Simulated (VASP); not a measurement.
A run of VASP 6.6.1:

File INCAR:

```
ALGO = Normal ; EDIFF = 1E-7
ENCUT = 520 ; GGA = CA
ISIF = 2 ; ISMEAR = -1
LASPH = True ; LCHARG = False
LREAL = False ; LWAVE = False
NBANDS = 8 ; NELM = 80
PREC = Accurate ; SIGMA = 0.05
```

The input KPOINTS:

```
k-points
0
Gamma
  16 16 16
```

The input POSCAR:

```
Si
1.0
   -1.6342046584      1.6342046584      1.3067377452
    1.6342046584     -1.6342046584      1.3067377452
    1.6342046584      1.6342046584     -1.3067377452
Si
1
Direct
    0.0000000000      0.0000000000      0.0000000000
```

Potentials or basis: VASP PAW LDA potentials, release 64 (Si).

Launch:

```bash
$ cat potpaw_LDA.64/Si/POTCAR > POTCAR
$ mpirun -np 1 vasp_std > vasp.out
```

Hardware: 1 thread of Intel(R) Xeon(R) 6975P-C (Granite Rapids) (shared host).

Task: Estimate the wall time of this run.

Result: It took 11 s on 1 thread of Intel(R) Xeon(R) 6975P-C (Granite Rapids) (shared host), peak memory 0.13 GiB. Counts: scf iterations 9, k points 349.
